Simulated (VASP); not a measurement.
# MgO (Periclase): NMR shieldings

What are the shielding tensors of MgO (Periclase)? The cell is of the rock-salt type, one of the forms listed for this formula. The start is a cell from a database of measured crystal structures.

Main program and level: VASP 6.6.1; PBE; plane waves and PAW (Mg, O), in the first sound run; inputs show where later runs differ.

The database entry behind the starting cell differs from later determinations by our own check (about 0.1 % long), so it need not match the best structure at ambient conditions.

## 1. The structure

Symmetry: Fm-3m, No. 225, cubic system. Conventional cell: a = 4.217 Å, b = 4.217 Å, c = 4.217 Å, α = 90.00°, β = 90.00°, γ = 90.00°. Mg has 6 O at 2.11 Å nearest. Nearest to O lie 6 Mg at 2.11 Å. Farther neighbours and most contacts between anions are not listed.

## 2. Ground state

Linear response needs an insulator, so the gap is checked first.

Contents of INCAR:

```
SYSTEM = MgO
PREC = Accurate
ENCUT = 520
EDIFF = 1E-07
NELM = 100
ISMEAR = 0
SIGMA = 0.01
LREAL = .FALSE.
ALGO = Normal
GGA = PE
NBANDS = 10
LORBIT = 11
LWAVE = .FALSE.
LCHARG = .FALSE.
KPAR = 4
```

Contents of POSCAR:

```
MgO
1.0
    0.0000000000      2.1085000000      2.1085000000
    2.1085000000      0.0000000000      2.1085000000
    2.1085000000      2.1085000000      0.0000000000
Mg O
1 1
Direct
    0.0000000000      0.0000000000      0.0000000000
    0.5000000000      0.5000000000      0.5000000000
```

Contents of KPOINTS:

```
Automatic mesh
0
Gamma
8 8 8
0 0 0
```

PAW data sets: Mg and O (PBE family, release 64).

Run with:

```sh
$ mpirun -np 4 vasp_std
```

What it wrote:

```text
[banner, memory and clock lines left out]
running    4 mpi-ranks, on    1 nodes
 distrk:  each k-point on    1 cores,    4 groups
 distr:  one band on    1 cores,    1 groups

 POSCAR found type information on POSCAR MgO
 POSCAR found :  2 types and       2 ions
 LDA part: xc-table for (Slater+PW92), standard interpolation
 POSCAR, INCAR and KPOINTS ok, starting setup
 FFT: planning ... GRIDC
 FFT: planning ... GRID_SOFT
 FFT: planning ... GRID
 WAVECAR not read
 entering main loop
       N       E                     dE             d eps       ncg     rms          rms(c)
DAV:   1     0.120462264606E+02    0.12046E+02   -0.47105E+03   668   0.706E+02
DAV:   2    -0.129402519098E+02   -0.24986E+02   -0.24437E+02   652   0.138E+02
DAV:   3    -0.134657953610E+02   -0.52554E+00   -0.52522E+00   698   0.178E+01
DAV:   4    -0.134668868890E+02   -0.10915E-02   -0.10915E-02   636   0.929E-01
DAV:   5    -0.134668904437E+02   -0.35547E-05   -0.35547E-05   670   0.526E-02    0.722E+00
DAV:   6    -0.119254617094E+02    0.15414E+01   -0.90854E+00   586   0.179E+01    0.224E+00
DAV:   7    -0.119126699585E+02    0.12792E-01   -0.49418E-02   614   0.218E+00    0.133E+00
DAV:   8    -0.119073398221E+02    0.53301E-02   -0.26531E-02   590   0.201E+00    0.207E-01
DAV:   9    -0.119070996832E+02    0.24014E-03   -0.35024E-04   654   0.144E-01    0.124E-01
DAV:  10    -0.119071239394E+02   -0.24256E-04   -0.40247E-04   626   0.163E-01    0.759E-03
DAV:  11    -0.119071254398E+02   -0.15004E-05   -0.16883E-06   628   0.118E-02    0.528E-03
DAV:  12    -0.119071253555E+02    0.84312E-07   -0.65556E-07   646   0.695E-03
   1 F= -.11907125E+02 E0= -.11907125E+02  d E =-.208129E-17
```

The job ended after 1.6 s (4 MPI ranks of Intel Xeon 6975P-C (Granite Rapids), shared host; peak memory 0.49 GiB; 4 s of CPU time).

Lines that name or quote the potential files are left out of all logs, and their timing lines are given in words.

Parts of OUTCAR (step 2):

```text
ion  position               nearest neighbor table
   1  0.000  0.000  0.000-   2 2.11   2 2.11   2 2.11   2 2.11   2 2.11   2 2.11
   2  0.500  0.500  0.500-   1 2.11   1 2.11   1 2.11   1 2.11   1 2.11   1 2.11

  LATTYP: Found a face centered cubic cell.
 ALAT       =     4.2170000000

 Subroutine GETGRP returns: Found 48 space group operations
 (whereof 48 operations were pure point group operations)

The static configuration has the point symmetry O_h .

 Found     29 irreducible k-points:

   k-points           NKPTS =     29   k-points in BZ     NKDIM =     29   number of bands    NBANDS=     10

   dimension x,y,z NGX =    24 NGY =   24 NGZ =   24
   dimension x,y,z NGXF=    48 NGYF=   48 NGZF=   48

   ENCUT  =  520.0 eV  38.22 Ry    6.18 a.u.   5.54  5.54  5.54*2*pi/ulx,y,z

   NELECT =       8.0000    total number of electrons

 k-points in reciprocal lattice and weights: Automatic mesh
   0.00000000  0.00000000  0.00000000       0.002
   0.12500000  0.00000000  0.00000000       0.016
   0.25000000  0.00000000  0.00000000       0.016
   0.37500000  0.00000000  0.00000000       0.016
   0.50000000  0.00000000  0.00000000       0.008
   0.12500000  0.12500000  0.00000000       0.012
   0.25000000  0.12500000  0.00000000       0.047
   0.37500000  0.12500000  0.00000000       0.047
   0.50000000  0.12500000  0.00000000       0.047
[...]
-0.37500000  0.50000000  0.12500000       0.023
  -0.25000000  0.50000000  0.25000000       0.012

 average (electrostatic) potential at core
       1 -35.0569       2 -69.5881

 E-fermi :   3.2158

 k-point     1 :       0.0000    0.0000    0.0000
  band No.  band energies     occupation
      1     -14.0848      2.00000
      2       3.1607      2.00000
      3       3.1607      2.00000
      4       3.1607      2.00000
      5       7.8529      0.00000
      6      18.9406      0.00000
      7      18.9406      0.00000
      8      18.9406      0.00000
      9      22.8479      0.00000
    ...

 k-point     2 :       0.1250    0.0000    0.0000
  band No.  band energies     occupation
      1     -13.9225      2.00000
      2       2.2077      2.00000
      3       3.0583      2.00000
      4       3.0583      2.00000
      5       8.7678      0.00000
      6      17.2626      0.00000
      7      19.2973      0.00000
      8      19.2973      0.00000
      9      23.6446      0.00000
    ...

 k-point     3 :       0.2500    0.0000    0.0000
  band No.  band energies     occupation
      1     -13.5010      2.00000
      2       0.5086      2.00000
      3       2.8222      2.00000
      4       2.8222      2.00000
      5      10.2165      0.00000
      6      15.7137      0.00000
      7      19.7844      0.00000
      8      19.7844      0.00000
      9      23.2555      0.00000
    ...

  Total        0.3936316      0.3936316      0.3936316     -0.0000000      0.0000000      0.0000000
  in kB       33.6395165     33.6395165     33.6395165     -0.0000000      0.0000000      0.0000000
  external PRESSURE =      33.6395165 kB  Pullay stress =       0.0000000 kB

  energy-cutoff  :      520.00
  volume of cell :       18.75
      direct lattice vectors                 reciprocal lattice vectors
     0.000000000  2.108500000  2.108500000    -0.237135404  0.237135404  0.237135404
     2.108500000  0.000000000  2.108500000     0.237135404 -0.237135404  0.237135404
     2.108500000  2.108500000  0.000000000     0.237135404  0.237135404 -0.237135404

 POSITION                                       TOTAL-FORCE (eV/Angst)
 -----------------------------------------------------------------------------------
      0.00000      0.00000      0.00000        -0.000000      0.000000      0.000000
      2.10850      2.10850      2.10850         0.000000     -0.000000     -0.000000
 -----------------------------------------------------------------------------------
    total drift:                               -0.000000     -0.000000      0.000000

  FREE ENERGIE OF THE ION-ELECTRON SYSTEM (eV)
  ---------------------------------------------------
  free  energy   TOTEN  =       -11.9071253555 eV

  energy  without entropy=      -11.9071253555  energy(sigma->0) =      -11.90712536

 total charge
# of ion       s       p       d       tot
------------------------------------------
    1        0.148   0.178   0.079   0.405
    2        1.542   3.559   0.000   5.101
--------------------------------------------------
tot          1.690   3.737   0.079   5.505

[... 3 further parts left out ...]
```

The gap is read on the k-mesh alone, so it is an upper bound where the band edges lie off the mesh.

This step gave:

```
free energy (TOTEN)            : -11.91 eV
Fermi energy                   : 3.216 eV
pressure                       : 3.364 GPa
gap on the k-mesh              : 4.692 eV
least direct gap on the k-mesh : 4.692 eV
```

The cell has a gap of 4.69 eV on this mesh and a pressure of +3.4 GPa, which holds the misfit of the given cell and coordinates with this functional, and any error of cutoff, mesh and data sets.

(Part 1 of 3 ends here.)

[Lines on the potential files, build, host, timing and source positions are cut from VASP's logs without a mark.]

[Logs are printed without paths, hosts, clocks, repeated set-up lines and the standing remarks that a program may print on its own settings, such as how far it seeks lower states.]

[Hosts, paths, dates, database ids (printed as entryN), source tags and the programs' standing remarks are cut or masked in the printed files.]
